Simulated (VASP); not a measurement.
# LiSi (Fd-3m) in VASP: notebook

The runs below take LiSi through single point, with r2SCAN.

Program: VASP 6.6.1. These are calculated values, not measurements. Logs are shortened: lines on timing, memory, paths and dates and some standing lists are left out, and cuts for length are marked.

### Step 1. The cell of the first run

Symmetry: Fd-3m, No. 227, cubic system. The conventional cell has a = 5.962 Å, b = 5.962 Å, c = 5.962 Å, α = 90.00°, β = 90.00°, γ = 90.00°. Li (site symmetry -43m) has 4 Li at 2.58 Å and 10 Si at 2.58 to 2.98 Å within 3.4 Å. Si (site symmetry -43m) has 10 Li at 2.58 to 2.98 Å and 4 Si at 2.58 Å within 3.4 Å.

### Step 2. Single point, r2SCAN

File POSCAR:

```
LiSi
1.0
    0.0000000000      2.9808429129      2.9808429129
    2.9808429129      0.0000000000      2.9808429129
    2.9808429129      2.9808429129      0.0000000000
Li Si
2 2
Direct
    0.5000000000      0.5000000000      0.5000000000
    0.7500000000      0.7500000000      0.7500000000
    0.2500000000      0.2500000000      0.2500000000
    0.0000000000      0.0000000000      0.0000000000
```

File INCAR.step1:

```
PREC     = Accurate       # precision mode
ENCUT    = 520            # plane-wave cutoff, eV
ISMEAR   = -1             # smearing method
SIGMA    = 0.05           # smearing width, eV
LREAL    = False          # projectors in reciprocal space
LASPH    = True           # aspherical terms in the spheres
NELM     = 60             # most SCF steps
NBANDS   = 15             # bands
GGA      = PE             # functional
ALGO     = Normal         # electronic algorithm
EDIFF    = 1E-4           # SCF threshold, eV
LWAVE    = True           # write WAVECAR
LCHARG   = False          # write CHGCAR
```

File INCAR.step2:

```
PREC     = Accurate       # precision mode
ENCUT    = 520            # plane-wave cutoff, eV
EDIFF    = 1E-6           # SCF threshold, eV
ISMEAR   = -1             # smearing method
SIGMA    = 0.05           # smearing width, eV
LREAL    = False          # projectors in reciprocal space
LASPH    = True           # aspherical terms in the spheres
NELM     = 60             # most SCF steps
ALGO     = Normal         # electronic algorithm
ISIF     = 2              # what is computed and relaxed
LWAVE    = False          # write WAVECAR
LCHARG   = False          # write CHGCAR
METAGGA  = R2SCAN         # meta-GGA
LMIXTAU  = True         
NBANDS   = 15             # bands
ISTART   = 1
```

File KPOINTS:

```
Automatic mesh
0
Gamma
  7 7 7
```

Potentials or basis: VASP PAW PBE potentials, release 64 (Li_sv, Si).

Launch:

```console
$ cat potpaw_PBE.64/Li_sv/POTCAR potpaw_PBE.64/Si/POTCAR > POTCAR
$ cp INCAR.step1 INCAR
$ mpirun -np 1 vasp_std > vasp.out
$ cp INCAR.step2 INCAR
$ mpirun -np 1 vasp_std > vasp.out
```

OUTCAR:

```text
PREC = Accurate
   ENCUT = 520
   EDIFF = 1E-6
   ISMEAR = -1
   LREAL = False
   LASPH = True
   NELM = 60
   ISIF = 2
   METAGGA = R2SCAN
   ISTART = 1

 ion  position               nearest neighbor table
   1  0.500  0.500  0.500-   3 2.58   3 2.58   3 2.58   2 2.58   3 2.58   2 2.58   2 2.58   2 2.58

   2  0.750  0.750  0.750-   1 2.58   1 2.58   1 2.58   1 2.58   4 2.58   4 2.58   4 2.58   4 2.58

   3  0.250  0.250  0.250-   4 2.58   4 2.58   4 2.58   1 2.58   4 2.58   1 2.58   1 2.58   1 2.58

   4  0.000  0.000  0.000-   2 2.58   2 2.58   2 2.58   2 2.58   3 2.58   3 2.58   3 2.58   3 2.58

  LATTYP: Found a face centered cubic cell.
 ALAT       =     5.9616858258

  Lattice vectors:

 A1 = (   0.0000000000,   2.9808429129,   2.9808429129)
 A2 = (   2.9808429129,   0.0000000000,   2.9808429129)
 A3 = (   2.9808429129,   2.9808429129,   0.0000000000)

Analysis of symmetry for initial positions (statically):
=====================================================================
 Subroutine PRICEL returns:
 Original cell was already a primitive cell.

 Routine SETGRP: Setting up the symmetry group for a
 face centered cubic supercell.

 Subroutine GETGRP returns: Found 48 space group operations
 (whereof 24 operations were pure point group operations)
 out of a pool of 48 trial point group operations.

The static configuration has the point symmetry T_d .
 The point group associated with its full space group is O_h .

Analysis of symmetry for dynamics (positions and initial velocities):
=====================================================================
 Subroutine PRICEL returns:
 Original cell was already a primitive cell.

 Routine SETGRP: Setting up the symmetry group for a
 face centered cubic supercell.

 Subroutine GETGRP returns: Found 48 space group operations
 (whereof 24 operations were pure point group operations)
 out of a pool of 48 trial point group operations.

The dynamic configuration has the point symmetry T_d .
 The point group associated with its full space group is O_h .

 Subroutine INISYM returns: Found 48 space group operations
 (whereof 24 operations are pure point group operations),
 and found     1 'primitive' translations

----------------------------------------------------------------------------------------

                                     Primitive cell

  volume of cell :      52.9721

[... 97 lines left out ...]
   PSTRESS=    0.0 pullay stress
   NELECT =      14.0000    total number of electrons
   NUPDOWN=      -1.0000    fix difference up-down
   EMIN   =  10.00;   EMAX   =-10.00  energy-range for DOS
   EFERMI =   0.00;   METHOD = LEGACY
   ISMEAR =    -1;   SIGMA  =   0.05  broadening in eV -4-tet -1-fermi 0-gaus
   EFERMI_NEDOS =   21; number of points for ismear=-14 and -15
   IALGO  =     38    algorithm
   IMIX   =      4    mixing-type and parameters
     AMIX     =   0.40;   BMIX     =  1.00
     AMIX_MAG =   1.60;   BMIX_MAG =  1.00
  volume/ion in A,a.u.               =      13.24        89.37
  Fermi-wavevector in a.u.,A,eV,Ry     =   1.050594  1.985336 15.017412  1.103749
  Thomas-Fermi vector in A             =   2.185604
   LORBIT       =      0    0 simple, 1 ext, 2 COOP (PROOUT), +10 PAW based schemes
   METAGGA = R2SCAN    functional components
   LHFCALC =     F    Hartree Fock is set to
   AEXX    =    0.0000 exact exchange contribution
   IVDW    =     0    specifies the selected vdW correction
   LEPSILON=     F    determine dielectric tensor
   LRPA    =     F    only Hartree local field effects (RPA)
 non-spin polarized calculation
  energy-cutoff  :      520.00
  volume of cell :       52.97
 maximum number of plane-waves:      1436
   NGX = 15   NGY = 15   NGZ = 15

 number of electron      14.0000020 magnetization

 Free energy of the ion-electron system (eV)
  ---------------------------------------------------
  ext. energy  EPLUGINS =         0.00000000
  ---------------------------------------------------
  free energy    TOTEN  =       -21.66103138 eV

  energy without entropy =      -21.62990606  energy(sigma->0) =      -21.64546872

 E-fermi :   7.0939     XC(G=0): -10.5134

 val. band max:        7.0540564637   @ k =  -0.4286   0.2857   0.1429
 cond. band min:       7.1037958097   @ k =  -0.4286   0.4286   0.1429
 fundamental gap:      0.0497393460
 Fermi energy:         7.0939035588

 k-point     1 :       0.0000    0.0000    0.0000
  band No.  band energies     occupation
      1     -41.2565      2.00000
      2     -41.1823      2.00000
      3      -5.6191      2.00000
      4       5.2971      2.00000
      5       5.2971      2.00000
      6       5.2972      2.00000
      7       6.5382      1.99997
      8       6.5382      1.99997
      9       6.5384      1.99997
     10       6.5408      1.99997
     11      11.8961      0.00000
     12      11.8961      0.00000
     13      11.8968      0.00000
     14      12.1142      0.00000
[... 329 lines left out ...]
      2     -41.2137      2.00000
      3      -2.7535      2.00000
      4      -1.7487      2.00000
      5       1.3918      2.00000
      6       2.1627      2.00000
      7       7.1245      0.70353
      8       8.8471      0.00000
      9       9.9036      0.00000
     10      10.0200      0.00000
     11      12.9156      0.00000
     12      13.3358      0.00000
     13      15.9498      0.00000
     14      16.0286      0.00000
     15      18.1636      0.00000

------------------------ aborting loop because EDIFF is reached ----------------------------------------

  FORCE on cell =-STRESS in cart. coord.  units (eV):
  Direction    XX          YY          ZZ          XY          YZ          ZX
  --------------------------------------------------------------------------------------
  -------------------------------------------------------------------------------------
  Total        1.8678425      1.8678425      1.8678425      0.0000000      0.0000000     -0.0000000
  in kB       56.4941628     56.4941628     56.4941628      0.0000000      0.0000000     -0.0000000
  external PRESSURE =      56.4941628 kB  Pullay stress =       0.0000000 kB

 VOLUME and BASIS-vectors are now :
 -----------------------------------------------------------------------------
  energy-cutoff  :      520.00
  volume of cell :       52.97
      direct lattice vectors                 reciprocal lattice vectors
     0.000000000  2.980842913  2.980842913    -0.167737789  0.167737789  0.167737789
     2.980842913  0.000000000  2.980842913     0.167737789 -0.167737789  0.167737789
     2.980842913  2.980842913  0.000000000     0.167737789  0.167737789 -0.167737789

 POSITION                                       TOTAL-FORCE (eV/Angst)
 -----------------------------------------------------------------------------------
      2.98084      2.98084      2.98084         0.000000      0.000000      0.000000
      4.47126      4.47126      4.47126         0.000000     -0.000000      0.000000
      1.49042      1.49042      1.49042        -0.000000     -0.000000     -0.000000
      0.00000      0.00000      0.00000         0.000000      0.000000      0.000000
 -----------------------------------------------------------------------------------
    total drift:                               -0.000000     -0.000000      0.000000

  FREE ENERGIE OF THE ION-ELECTRON SYSTEM (eV)
  ---------------------------------------------------
  free  energy   TOTEN  =       -21.6610313771 eV

  energy  without entropy=      -21.6299060576  energy(sigma->0) =      -21.64546872
```

OUTCAR.step1:

```text
PREC = Accurate
   ENCUT = 520
   ISMEAR = -1
   LREAL = False
   LASPH = True
   NELM = 60
[... 584 lines left out ...]
      4.47126      4.47126      4.47126         0.000000      0.000000      0.000000
      1.49042      1.49042      1.49042        -0.000000     -0.000000     -0.000000
      0.00000      0.00000      0.00000         0.000000      0.000000      0.000000
 -----------------------------------------------------------------------------------
    total drift:                                0.000000     -0.000000      0.000000

  FREE ENERGIE OF THE ION-ELECTRON SYSTEM (eV)
  ---------------------------------------------------
  free  energy   TOTEN  =       -14.2101031632 eV

  energy  without entropy=      -14.1819913166  energy(sigma->0) =      -14.19604724
```

OSZICAR.step1:

```text
N       E                     dE             d eps       ncg     rms          rms(c)
DAV:   1     0.416692262523E+02    0.41669E+02   -0.56546E+03   600   0.887E+02
DAV:   2    -0.740098404552E+01   -0.49070E+02   -0.46909E+02   776   0.189E+02
DAV:   3    -0.141403579444E+02   -0.67394E+01   -0.66208E+01  1129   0.398E+01
DAV:   4    -0.142564102691E+02   -0.11605E+00   -0.11596E+00   720   0.816E+00
DAV:   5    -0.142589982859E+02   -0.25880E-02   -0.25876E-02   912   0.964E-01    0.398E+00
DAV:   6    -0.142280113302E+02    0.30987E-01   -0.62592E-03   832   0.405E-01    0.221E+00
DAV:   7    -0.142101679964E+02    0.17843E-01   -0.14092E-02   912   0.562E-01    0.216E-01
DAV:   8    -0.142101031632E+02    0.64833E-04   -0.76504E-04   906   0.180E-01
   1 F= -.14210103E+02 E0= -.14196047E+02  d E =-.281118E-01
```

It took 86 s on 1 thread of Intel Xeon 8259CL, shared host; peak memory 0.18 GiB.

Results:

| Property | Result |
| --- | --- |
| Free energy | -21.6610 eV |
| Band gap on the k mesh | zero (bands 7 and 8 overlap by 1.07 eV) |

Levels at points of the mesh, in eV from the Fermi level:
| k point | band 5 | band 6 | band 7 | band 8 | band 9 | band 10 |
| --- | --- | --- | --- | --- | --- | --- |
| (0.00, 0.00, 0.00) | -1.80 | -1.80 | -0.56 | -0.56 | -0.56 | -0.55 |

Caveat: the cutoff is under 1.25 times the usual one of these potentials, so pressure, stress and relaxed cells hold a basis-set (Pulay) error; the PAW data sets were made with another functional, which shifts forces and pressure a little.

### Step 3. Single point, r2SCAN

This run uses another cell than the first one, of 13.84 Å³/atom.

File POSCAR:

```
LiSi
1.0
    0.0000000000      3.0253396658      3.0253396658
    3.0253396658      0.0000000000      3.0253396658
    3.0253396658      3.0253396658      0.0000000000
Li Si
2 2
Direct
    0.5000000000      0.5000000000      0.5000000000
    0.7500000000      0.7500000000      0.7500000000
    0.2500000000      0.2500000000      0.2500000000
    0.0000000000      0.0000000000      0.0000000000
```

File INCAR.step1:

```
PREC = Accurate
ENCUT = 520
ISMEAR = -1
SIGMA = 0.05
LREAL = False
LASPH = True
NELM = 100
NBANDS = 15
GGA = PE
ALGO = Normal
EDIFF = 1E-4
LWAVE = True
LCHARG = False
```

File INCAR.step2:

```
PREC = Accurate
ENCUT = 520
EDIFF = 1E-6
ISMEAR = -1
SIGMA = 0.05
LREAL = False
LASPH = True
NELM = 100
ALGO = Normal
ISIF = 2
LWAVE = False
LCHARG = False
METAGGA = R2SCAN
LMIXTAU = True
NBANDS = 15
ISTART = 1
```

KPOINTS is that of step 2.

Potentials or basis: VASP PAW PBE potentials, release 64 (Li_sv, Si).

Launch:

```console
$ cat potpaw_PBE.64/Li_sv/POTCAR potpaw_PBE.64/Si/POTCAR > POTCAR
$ cp INCAR.step1 INCAR
$ mpirun -np 1 vasp_std > vasp.out
$ cp INCAR.step2 INCAR
$ mpirun -np 1 vasp_std > vasp.out
```

OUTCAR:

```text
PREC = Accurate
   ENCUT = 520
   EDIFF = 1E-6
   ISMEAR = -1
   LREAL = False
   LASPH = True
   NELM = 100
   ISIF = 2
   METAGGA = R2SCAN
   ISTART = 1

 ion  position               nearest neighbor table
   1  0.500  0.500  0.500-   3 2.62   3 2.62   3 2.62   3 2.62
   2  0.750  0.750  0.750-   4 2.62   4 2.62   4 2.62   4 2.62
   3  0.250  0.250  0.250-   4 2.62   4 2.62   1 2.62   1 2.62   4 2.62   1 2.62   4 2.62   1 2.62

   4  0.000  0.000  0.000-   2 2.62   2 2.62   3 2.62   3 2.62   3 2.62   3 2.62   2 2.62   2 2.62

[... 554 lines left out ...]
  --------------------------------------------------------------------------------------
  -------------------------------------------------------------------------------------
  Total        0.9240895      0.9240895      0.9240895     -0.0000000      0.0000000     -0.0000000
  in kB       26.7345087     26.7345087     26.7345087     -0.0000000      0.0000000     -0.0000000
  external PRESSURE =      26.7345087 kB  Pullay stress =       0.0000000 kB

 VOLUME and BASIS-vectors are now :
 -----------------------------------------------------------------------------
  energy-cutoff  :      520.00
  volume of cell :       55.38
      direct lattice vectors                 reciprocal lattice vectors
     0.000000000  3.025339666  3.025339666    -0.165270699  0.165270699  0.165270699
     3.025339666  0.000000000  3.025339666     0.165270699 -0.165270699  0.165270699
     3.025339666  3.025339666  0.000000000     0.165270699  0.165270699 -0.165270699

 POSITION                                       TOTAL-FORCE (eV/Angst)
 -----------------------------------------------------------------------------------
      3.02534      3.02534      3.02534         0.000000      0.000000      0.000000
      4.53801      4.53801      4.53801         0.000000      0.000000      0.000000
      1.51267      1.51267      1.51267        -0.000000     -0.000000     -0.000000
      0.00000      0.00000      0.00000         0.000000      0.000000      0.000000
 -----------------------------------------------------------------------------------
    total drift:                               -0.000000     -0.000000      0.000000

  FREE ENERGIE OF THE ION-ELECTRON SYSTEM (eV)
  ---------------------------------------------------
  free  energy   TOTEN  =       -21.7260117220 eV

  energy  without entropy=      -21.6960030488  energy(sigma->0) =      -21.71100739
```

OSZICAR.step1:

```text
N       E                     dE             d eps       ncg     rms          rms(c)
DAV:   1     0.428191977541E+02    0.42819E+02   -0.57361E+03   600   0.886E+02
DAV:   2    -0.753009426759E+01   -0.50349E+02   -0.47787E+02   733   0.188E+02
DAV:   3    -0.141981346565E+02   -0.66680E+01   -0.65620E+01  1165   0.395E+01
DAV:   4    -0.143284438847E+02   -0.13031E+00   -0.13025E+00   691   0.845E+00
DAV:   5    -0.143313930125E+02   -0.29491E-02   -0.29489E-02   981   0.104E+00    0.371E+00
DAV:   6    -0.143023321435E+02    0.29061E-01   -0.58995E-03   745   0.391E-01    0.206E+00
DAV:   7    -0.142856770396E+02    0.16655E-01   -0.13435E-02   946   0.544E-01    0.204E-01
DAV:   8    -0.142856183874E+02    0.58652E-04   -0.86395E-04   836   0.181E-01
   1 F= -.14285618E+02 E0= -.14271223E+02  d E =-.287901E-01
```

Wall time 98 s (1 thread of Intel Xeon 8259CL, shared host); peak memory 0.18 GiB.

Results:

* Free energy: -21.7260 eV
* Band gap on the k mesh: zero (bands 7 and 8 overlap by 1.06 eV)

Caveat: the cutoff is under 1.25 times the usual one of these potentials, so pressure, stress and relaxed cells hold a basis-set (Pulay) error; the PAW data sets were made with another functional, which shifts forces and pressure a little.

### Step 4. Single point, r2SCAN

This run uses another cell than the first one, of 14.45 Å³/atom.

File POSCAR:

```
LiSi
1.0
    0.0000000000      3.0685646438      3.0685646438
    3.0685646438      0.0000000000      3.0685646438
    3.0685646438      3.0685646438      0.0000000000
Li Si
2 2
Direct
    0.5000000000      0.5000000000      0.5000000000
    0.7500000000      0.7500000000      0.7500000000
    0.2500000000      0.2500000000      0.2500000000
    0.0000000000      0.0000000000      0.0000000000
```

File INCAR.step1:

```
SYSTEM = LiSi
PREC = Accurate
ENCUT = 520
ISMEAR = -1
SIGMA = 0.05
LREAL = .False.
LASPH = .True.
NELM = 80
NBANDS = 15
GGA = PE
ALGO = Normal
EDIFF = 1E-4
LWAVE = .True.
LCHARG = .False.
```

File INCAR.step2:

```
SYSTEM = LiSi
PREC = Accurate
ENCUT = 520
EDIFF = 1E-6
ISMEAR = -1
SIGMA = 0.05
LREAL = .False.
LASPH = .True.
NELM = 80
ALGO = Normal
ISIF = 2
LWAVE = .False.
LCHARG = .False.
METAGGA = R2SCAN
LMIXTAU = .True.
NBANDS = 15
ISTART = 1
```

File KPOINTS:

```
Automatic mesh
0
Gamma
  7 7 7
  0 0 0
```

Launch:

```console
$ cat potpaw_PBE.64/Li_sv/POTCAR potpaw_PBE.64/Si/POTCAR > POTCAR
$ cp INCAR.step1 INCAR
$ mpirun -np 1 vasp_std > vasp.out
$ cp INCAR.step2 INCAR
$ mpirun -np 1 vasp_std > vasp.out
```

Wall time 1.9 min (1 thread of Intel Xeon 8259CL, shared host); peak memory 0.19 GiB.

It converged, with:

* Free energy: -21.7527 eV
* Band gap on the k mesh: zero (bands 7 and 8 overlap by 1.06 eV)

Levels at points of the mesh, in eV from the Fermi level:
```tsv
k point	band 5	band 6	band 7	band 8	band 9	band 10
(0.00, 0.00, 0.00)	-1.64	-1.64	-1.24	-0.41	-0.41	-0.41
```

Caveat: the cutoff is under 1.25 times the usual one of these potentials, so pressure, stress and relaxed cells hold a basis-set (Pulay) error; the PAW data sets were made with another functional, which shifts forces and pressure a little.

### Step 5. Summary

| cell | gap on the mesh (eV) |
| --- | --- |
| a = 4.216 Å, angles 60.0°, 4 atoms | none |
| a = 4.278 Å, angles 60.0°, 4 atoms | none |
| a = 4.340 Å, angles 60.0°, 4 atoms | none |

Alike in all rows: task single point; level r2SCAN; potentials or basis VASP PAW PBE potentials, release 64 (Li_sv, Si); no spin polarisation; k mesh 7 × 7 × 7; cutoff (eV) 520; smearing fermi-dirac 0.05 eV.

Caveats: the cutoff is under 1.25 times the usual one of these potentials, so pressure, stress and relaxed cells hold a basis-set (Pulay) error; the PAW data sets were made with another functional, which shifts forces and pressure a little.

Total energies depend on the potentials used, so only differences within one code and one set of settings carry meaning.
